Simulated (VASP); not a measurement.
# NbMoW (Fmm2) in VASP: notebook

NbMoW is run at these levels: LDA; tasks: single point.

Everything below comes from runs of VASP 6.6.1. Logs are shortened: lines on timing, memory, paths and dates and some standing lists are left out, and cuts for length are marked.

**1. The cell of the first run**

It takes space group Fmm2 (No. 42, orthorhombic). The conventional cell has a = 3.230 Å, b = 4.576 Å, c = 13.707 Å, α = 90.00°, β = 90.00°, γ = 90.00°. Within 3.6 Å of W (site symmetry mm2) lie 4 Mo at 2.72 to 3.17 Å and 6 W at 2.80 to 3.23 Å and 4 Nb at 2.84 to 3.27 Å. Within 3.6 Å of Mo (site symmetry mm2) lie 4 W at 2.72 to 3.17 Å and 6 Mo at 2.80 to 3.23 Å and 4 Nb at 2.83 to 3.26 Å. Within 3.7 Å of Nb (site symmetry mm2) lie 6 Nb at 2.80 to 3.23 Å and 4 Mo at 2.83 to 3.26 Å and 4 W at 2.84 to 3.27 Å.

**2. Single point, LDA**

Contents of INCAR:

```
PREC = Accurate
ENCUT = 500
EDIFF = 1E-6
ISMEAR = -1
SIGMA = 0.05
LREAL = F
LASPH = T
NELM = 120
ALGO = Normal
ISIF = 2
LWAVE = F
LCHARG = T
LELF = T
LVHAR = T
NBANDS = 28
GGA_COMPAT = F
```

Contents of KPOINTS:

```
regular mesh
0
Gamma
  10 10 10
```

Contents of POSCAR:

```
NbMoW
1.0
    0.0000000000      2.2882165320      6.8532595190
    1.6149079118      0.0000000000      6.8532595190
    1.6149079118      2.2882165320      0.0000000000
W Mo Nb
1 1 1
Direct
    0.6630704200      0.6630704200      0.3369295800
    0.0032510500      0.0032510500      0.9967489500
    0.3336775400      0.3336775400      0.6663224600
```

Potentials or basis: VASP PAW LDA potentials, release 64 (W_sv, Mo_sv, Nb_sv).

Started as:

```sh
$ cat potpaw_LDA.64/W_sv/POTCAR potpaw_LDA.64/Mo_sv/POTCAR potpaw_LDA.64/Nb_sv/POTCAR > POTCAR
$ mpirun -np 1 vasp_std > vasp.out
```

OUTCAR:

```text
PREC = Accurate
   ENCUT = 500
   EDIFF = 1E-6
   ISMEAR = -1
   LREAL = F
   LASPH = T
   NELM = 120
   ISIF = 2

 ion  position               nearest neighbor table
   1  0.663  0.663  0.337-   2 2.72   2 2.72   3 2.84   3 2.84   2 3.17   2 3.17
   2  0.003  0.003  0.997-   1 2.72   1 2.72   3 2.83   3 2.83   1 3.17   1 3.17   3 3.26   3 3.26

   3  0.334  0.334  0.666-   2 2.83   2 2.83   1 2.84   1 2.84   2 3.26   2 3.26

  LATTYP: Found a face centered orthorhombic cell.
 ALAT       =     3.2298158236
 B/A-ratio  =     1.4169331361
 C/A-ratio  =     4.2437463269

  Lattice vectors:

 A1 = (   0.0000000000,   2.2882165320,   6.8532595190)
 A2 = (   1.6149079118,   0.0000000000,   6.8532595190)
 A3 = (   1.6149079118,   2.2882165320,   0.0000000000)

Analysis of symmetry for initial positions (statically):
=====================================================================
 Subroutine PRICEL returns:
 Original cell was already a primitive cell.

 Routine SETGRP: Setting up the symmetry group for a
 face centered orthorhombic supercell.

 Subroutine GETGRP returns: Found  4 space group operations
 (whereof  4 operations were pure point group operations)
 out of a pool of  8 trial point group operations.

The static configuration has the point symmetry C_2v.

Analysis of symmetry for dynamics (positions and initial velocities):
=====================================================================
 Subroutine PRICEL returns:
 Original cell was already a primitive cell.

 Routine SETGRP: Setting up the symmetry group for a
 face centered orthorhombic supercell.

 Subroutine GETGRP returns: Found  4 space group operations
 (whereof  4 operations were pure point group operations)
 out of a pool of  8 trial point group operations.

The dynamic configuration has the point symmetry C_2v.

 Subroutine INISYM returns: Found  4 space group operations
 (whereof  4 operations are pure point group operations),
 and found     1 'primitive' translations

----------------------------------------------------------------------------------------

                                     Primitive cell

  volume of cell :      50.6491

  direct lattice vectors                    reciprocal lattice vectors
     0.000000000  2.288216532  6.853259519    -0.309615178  0.218510789  0.072957984
     1.614907912  0.000000000  6.853259519     0.309615178 -0.218510789  0.072957984
     1.614907912  2.288216532  0.000000000     0.309615178  0.218510789 -0.072957984

  length of vectors
     7.225171343  7.040958287  2.800689640     0.385916300  0.385916300  0.385916300

  position of ions in fractional coordinates (direct lattice)
     0.663070420  0.663070420  0.336929580
     0.003251050  0.003251050  0.996748950
     0.333677540  0.333677540  0.666322460

  ion indices of the primitive-cell ions
   primitive index   ion index
                 1           1
                 2           2
                 3           3

----------------------------------------------------------------------------------------

 KPOINTS: regular mesh

Automatic generation of k-mesh.
 Grid dimensions read from file:
 generate k-points for:   10   10   10

 Generating k-lattice:

  Cartesian coordinates                     Fractional coordinates (reciprocal lattice)
    -0.030961518  0.021851079  0.007295798     0.100000000  0.000000000 -0.000000000
     0.030961518 -0.021851079  0.007295798     0.000000000  0.100000000  0.000000000
     0.030961518  0.021851079 -0.007295798    -0.000000000  0.000000000  0.100000000

  Length of vectors
     0.038591630  0.038591630  0.038591630

  Shift w.r.t. Gamma in fractional coordinates (k-lattice)
     0.000000000  0.000000000  0.000000000

 Subroutine IBZKPT returns following result:
 ===========================================

 Found    171 irreducible k-points:

 Following reciprocal coordinates:
            Coordinates               Weight
  0.000000  0.000000  0.000000      1.000000
  0.100000  0.000000  0.000000      8.000000
  0.200000  0.000000  0.000000      8.000000
  0.300000  0.000000  0.000000      8.000000
  0.400000  0.000000  0.000000      8.000000
  0.500000  0.000000  0.000000      4.000000
[... 16 lines left out ...]
  0.300000  0.300000  0.000000      2.000000
  0.400000  0.300000  0.000000      8.000000
 [... further k-points ...]
   k-points           NKPTS =    171   k-points in BZ     NKDIM =    171   number of bands    NBANDS=     28
   number of dos      NEDOS =    301   number of ions     NIONS =      3
   total plane-waves  NPLWV =  58320
   dimension x,y,z NGX =    54 NGY =   54 NGZ =   20
   dimension x,y,z NGXF=   108 NGYF=  108 NGZF=   40
   ions per type =               1   1   1
   NGX,Y,Z   is equivalent  to a cutoff of  12.43, 12.75, 11.87 a.u.
   NGXF,Y,Z  is equivalent  to a cutoff of  24.85, 25.50, 23.74 a.u.
 SYSTEM =  unknown system
   PREC   = accura    normal or accurate (medium, high low for compatibility)
   ISTART =      0    job   : 0-new  1-cont  2-samecut
   ICHARG =      2    charge: 1-file 2-atom 10-const
   ISPIN  =      1    spin polarized calculation?
   LNONCOLLINEAR =      F non collinear calculations
   LSORBIT =      F    spin-orbit coupling
   LASPH  =      T    aspherical Exc in radial PAW
   ENCUT  =  500.0 eV  36.75 Ry    6.06 a.u.  13.17 12.84  5.11*2*pi/ulx,y,z
   NELM   =    120;   NELMIN=  2; NELMDL= -5     # of ELM steps
   EDIFF  = 0.1E-05   stopping-criterion for ELM
   LREAL  =      F    real-space projection
   EDIFFG = 0.1E-04   stopping-criterion for IOM
   NSW    =      0    number of steps for IOM
   IBRION =     -1    ionic relax: 0-MD 1-quasi-New 2-CG
   NFREE  =      0    steps in history (QN), initial steepest desc. (CG)
   ISIF   =      2    stress and relaxation
   ISYM   =      2    0-nonsym 1-usesym 2-fastsym
   POTIM  = 0.5000    time-step for ionic-motion
   TEBEG  =    0.0;   TEEND  =   0.0 temperature during run
   PSTRESS=    0.0 pullay stress
   NELECT =      41.0000    total number of electrons
   NUPDOWN=      -1.0000    fix difference up-down
   EMIN   =  10.00;   EMAX   =-10.00  energy-range for DOS
   EFERMI =   0.00;   METHOD = LEGACY
   ISMEAR =    -1;   SIGMA  =   0.05  broadening in eV -4-tet -1-fermi 0-gaus
   EFERMI_NEDOS =   21; number of points for ismear=-14 and -15
   IALGO  =     38    algorithm
   IMIX   =      4    mixing-type and parameters
     AMIX     =   0.40;   BMIX     =  1.00
     AMIX_MAG =   1.60;   BMIX_MAG =  1.00
  volume/ion in A,a.u.               =      16.88       113.93
  Fermi-wavevector in a.u.,A,eV,Ry     =   1.525734  2.883219 31.672507  2.327864
  Thomas-Fermi vector in A             =   2.633864
   LORBIT       =      0    0 simple, 1 ext, 2 COOP (PROOUT), +10 PAW based schemes
   GGA     = CA    functional components
   LHFCALC =     F    Hartree Fock is set to
   AEXX    =    0.0000 exact exchange contribution
   IVDW    =     0    specifies the selected vdW correction
   LEPSILON=     F    determine dielectric tensor
   LRPA    =     F    only Hartree local field effects (RPA)
 non-spin polarized calculation
  energy-cutoff  :      500.00
  volume of cell :       50.65
 maximum number of plane-waves:      1312
 NGX is ok and might be reduce to    54
   NGX = 27   NGY = 25   NGZ = 11

 number of electron      40.9999997 magnetization

 Free energy of the ion-electron system (eV)
  ---------------------------------------------------
  ext. energy  EPLUGINS =         0.00000000
  ---------------------------------------------------
  free energy    TOTEN  =       -37.56531527 eV

  energy without entropy =      -37.55285009  energy(sigma->0) =      -37.55908268

 E-fermi :  10.9992     XC(G=0): -13.2343

 val. band max:       10.9977419490   @ k =  -0.1000   0.1000   0.2000
 cond. band min:      11.0010338167   @ k =   0.3000  -0.3000   0.1000
 fundamental gap:      0.0032918677
 Fermi energy:        10.9991573601

 k-point     1 :       0.0000    0.0000    0.0000
  band No.  band energies     occupation
      1     -62.3205      2.00000
      2     -49.4254      2.00000
      3     -43.0950      2.00000
      4     -26.8444      2.00000
      5     -26.4744      2.00000
      6     -26.2805      2.00000
[... 20 lines left out ...]
     27      14.0703      0.00000
     28      14.3329      0.00000

 k-point     2 :       0.1000    0.0000    0.0000
  band No.  band energies     occupation
      1     -62.3155      2.00000
      2     -49.4158      2.00000
      3     -43.0799      2.00000
      4     -26.8344      2.00000
      5     -26.5202      2.00000
      6     -26.3172      2.00000
[... 20 lines left out ...]
     27      14.1409      0.00000
     28      14.6624      0.00000

 k-point     3 :       0.2000    0.0000    0.0000
  band No.  band energies     occupation
      1     -62.3024      2.00000
      2     -49.3909      2.00000
      3     -43.0403      2.00000
      4     -26.8084      2.00000
      5     -26.6855      2.00000
      6     -26.3634      2.00000
[... 20 lines left out ...]
     27      14.2951      0.00000
     28      14.6841      0.00000

 k-point     4 :       0.3000    0.0000    0.0000
  band No.  band energies     occupation
      1     -62.2862      2.00000
      2     -49.3597      2.00000
      3     -42.9908      2.00000
      4     -26.9160      2.00000
      5     -26.7752      2.00000
      6     -26.3868      2.00000
[... 20 lines left out ...]
     27      14.5347      0.00000
     28      14.7034      0.00000

 k-point     5 :       0.4000    0.0000    0.0000
  band No.  band energies     occupation
      1     -62.2731      2.00000
      2     -49.3344      2.00000
      3     -42.9502      2.00000
      4     -27.1022      2.00000
      5     -26.7491      2.00000
      6     -26.3989      2.00000
[... 20 lines left out ...]
     27      14.9845      0.00000
     28      15.4774      0.00000

 k-point     6 :       0.5000    0.0000    0.0000
  band No.  band energies     occupation
      1     -62.2681      2.00000
      2     -49.3247      2.00000
      3     -42.9347      2.00000
      4     -27.1727      2.00000
      5     -26.7391      2.00000
      6     -26.4029      2.00000
[... 463 lines left out ...]
      5     -26.7391      2.00000
      6     -26.4029      2.00000
[... 20 lines left out ...]
     27      15.1774      0.00000
     28      16.5031      0.00000

 k-point    22 :      -0.2000    0.2000    0.0000
  band No.  band energies     occupation
      1     -62.2731      2.00000
      2     -49.3344      2.00000
      3     -42.9502      2.00000
      4     -27.1024      2.00000
      5     -26.7494      2.00000
      6     -26.3990      2.00000
[... 20 lines left out ...]
     27      15.0792      0.00000
     28      15.5371      0.00000

 k-point    23 :       0.3000    0.3000    0.0000
  band No.  band energies     occupation
      1     -62.3205      2.00000
      2     -49.4254      2.00000
      3     -43.0950      2.00000
      4     -26.8467      2.00000
      5     -26.4744      2.00000
      6     -26.2805      2.00000
[... 20 lines left out ...]
     27      13.7033      0.00000
     28      14.0131      0.00000

 k-point    24 :       0.4000    0.3000    0.0000
  band No.  band energies     occupation
      1     -62.3155      2.00000
      2     -49.4159      2.00000
      3     -43.0799      2.00000
      4     -26.8365      2.00000
      5     -26.5200      2.00000
      6     -26.3172      2.00000
[... 20 lines left out ...]
     27      13.7942      0.00000
     28      14.0314      0.00000

 [... further k-points ...]

------------------------ aborting loop because EDIFF is reached ----------------------------------------

  FORCE on cell =-STRESS in cart. coord.  units (eV):
  Direction    XX          YY          ZZ          XY          YZ          ZX
  --------------------------------------------------------------------------------------
  -------------------------------------------------------------------------------------
  Total       -4.8781948     -4.8145889     -4.8658432      0.0000000      0.0000000      0.0000000
  in kB     -154.3112769   -152.2992398   -153.9205622      0.0000000      0.0000000      0.0000000
  external PRESSURE =    -153.5103596 kB  Pullay stress =       0.0000000 kB

 VOLUME and BASIS-vectors are now :
 -----------------------------------------------------------------------------
  energy-cutoff  :      500.00
  volume of cell :       50.65
      direct lattice vectors                 reciprocal lattice vectors
     0.000000000  2.288216532  6.853259519    -0.309615178  0.218510789  0.072957984
     1.614907912  0.000000000  6.853259519     0.309615178 -0.218510789  0.072957984
     1.614907912  2.288216532  0.000000000     0.309615178  0.218510789 -0.072957984

 POSITION                                       TOTAL-FORCE (eV/Angst)
 -----------------------------------------------------------------------------------
      1.61491      2.28822      9.08839         0.000000      0.000000      0.123773
      1.61491      2.28822      0.04456         0.000000      0.000000     -0.081630
      1.61491      2.28822      4.57356         0.000000      0.000000     -0.042143
 -----------------------------------------------------------------------------------
    total drift:                                0.000020      0.000016      0.000446

  FREE ENERGIE OF THE ION-ELECTRON SYSTEM (eV)
  ---------------------------------------------------
  free  energy   TOTEN  =       -37.5653152696 eV

  energy  without entropy=      -37.5528500880  energy(sigma->0) =      -37.55908268
```

It took 8.4 min on 1 thread of Intel Xeon 8259CL, shared host; peak memory 0.38 GiB.

Results:

- Free energy: -37.5653 eV
- Pressure: -15.4 GPa
- Largest force: 0.124 eV/Å
- Band gap on the k mesh: zero (an odd number of electrons rules out a gap without spin polarisation)

Forces in eV/Å, atoms in the order of the input:
```
W    0.000  0.000  0.124
Mo   0.000  0.000 -0.082
Nb   0.000  0.000 -0.042
```

Caveat: the cell stands under tension; spin-orbit coupling is left out, which moves the levels of the heavy elements.

**3. Single point, LDA**

This run uses another cell than the first one, of 17.21 Å³/atom.

Contents of INCAR:

```
SYSTEM = NbMoW
PREC     = Accurate       ! precision mode
ENCUT    = 500            ! plane-wave cutoff, eV
EDIFF    = 1E-6           ! SCF threshold, eV
ISMEAR   = -1             ! smearing method
SIGMA    = 0.05           ! smearing width, eV
LREAL    = .FALSE.        ! projectors in reciprocal space
LASPH    = .TRUE.         ! aspherical terms in the spheres
NELM     = 120            ! most SCF steps
ALGO     = Normal         ! electronic algorithm
ISIF     = 2              ! what is computed and relaxed
LWAVE    = .FALSE.        ! write WAVECAR
LCHARG   = .FALSE.        ! write CHGCAR
GGA      = CA             ! functional
NBANDS   = 28             ! bands
GGA_COMPAT= .FALSE.
```

Contents of KPOINTS:

```
Automatic mesh
0
G
  10 10 10
  0 0 0
```

Contents of POSCAR:

```
NbMoW
1.0
    0.0000000000      2.3030754972      6.8977624512
    1.6253946206      0.0000000000      6.8977624512
    1.6253946206      2.3030754972      0.0000000000
W Mo Nb
1 1 1
Direct
    0.6630704200      0.6630704200      0.3369295800
    0.0032510500      0.0032510500      0.9967489500
    0.3336775400      0.3336775400      0.6663224600
```

Potentials or basis: VASP PAW LDA potentials, release 64 (W_sv, Mo_sv, Nb_sv).

Started as:

```sh
$ cat potpaw_LDA.64/W_sv/POTCAR potpaw_LDA.64/Mo_sv/POTCAR potpaw_LDA.64/Nb_sv/POTCAR > POTCAR
$ mpirun -np 1 vasp_std > vasp.out
```

OUTCAR:

```text
SYSTEM = NbMoW
   PREC = Accurate
   ENCUT = 500
   EDIFF = 1E-6
   ISMEAR = -1
   LREAL = .FALSE.
   LASPH = .TRUE.
   NELM = 120
   ISIF = 2
   GGA = CA

 ion  position               nearest neighbor table
   1  0.663  0.663  0.337-   2 2.74   2 2.74   3 2.86   3 2.86   2 3.19   2 3.19
   2  0.003  0.003  0.997-   1 2.74   1 2.74   3 2.85   3 2.85   1 3.19   1 3.19
   3  0.334  0.334  0.666-   2 2.85   2 2.85   1 2.86   1 2.86

  LATTYP: Found a face centered orthorhombic cell.
[... 940 lines left out ...]

  FORCE on cell =-STRESS in cart. coord.  units (eV):
  Direction    XX          YY          ZZ          XY          YZ          ZX
  --------------------------------------------------------------------------------------
  -------------------------------------------------------------------------------------
  Total       -6.2179208     -6.1339830     -6.2213512      0.0000000      0.0000000      0.0000000
  in kB     -192.9081354   -190.3040036   -193.0145628      0.0000000      0.0000000      0.0000000
  external PRESSURE =    -192.0755673 kB  Pullay stress =       0.0000000 kB

 VOLUME and BASIS-vectors are now :
 -----------------------------------------------------------------------------
  energy-cutoff  :      500.00
  volume of cell :       51.64
      direct lattice vectors                 reciprocal lattice vectors
     0.000000000  2.303075497  6.897762451    -0.307617605  0.217101003  0.072487274
     1.625394621  0.000000000  6.897762451     0.307617605 -0.217101003  0.072487274
     1.625394621  2.303075497  0.000000000     0.307617605  0.217101003 -0.072487274

 POSITION                                       TOTAL-FORCE (eV/Angst)
 -----------------------------------------------------------------------------------
      1.62539      2.30308      9.14740         0.000000      0.000000      0.072598
      1.62539      2.30308      0.04485         0.000000      0.000000     -0.015852
      1.62539      2.30308      4.60326         0.000000      0.000000     -0.056746
 -----------------------------------------------------------------------------------
    total drift:                               -0.000008     -0.000004      0.000308

  FREE ENERGIE OF THE ION-ELECTRON SYSTEM (eV)
  ---------------------------------------------------
  free  energy   TOTEN  =       -37.4589764782 eV

  energy  without entropy=      -37.4462402194  energy(sigma->0) =      -37.45260835
```

It took 9.9 min on 1 thread of Intel Xeon 8259CL, shared host; peak memory 0.39 GiB.

What came out:

| Property | Result |
| --- | --- |
| Free energy | -37.4590 eV |
| Pressure | -19.2 GPa |
| Largest force | 0.073 eV/Å |
| Band gap on the k mesh | zero (an odd number of electrons rules out a gap without spin polarisation) |

Forces in eV/Å, atoms in the order of the input:
```
W    0.000  0.000  0.073
Mo   0.000  0.000 -0.016
Nb   0.000  0.000 -0.057
```

Caveat: the cell stands under tension; spin-orbit coupling is left out, which moves the levels of the heavy elements.

(Continued in part 2 of 2.)
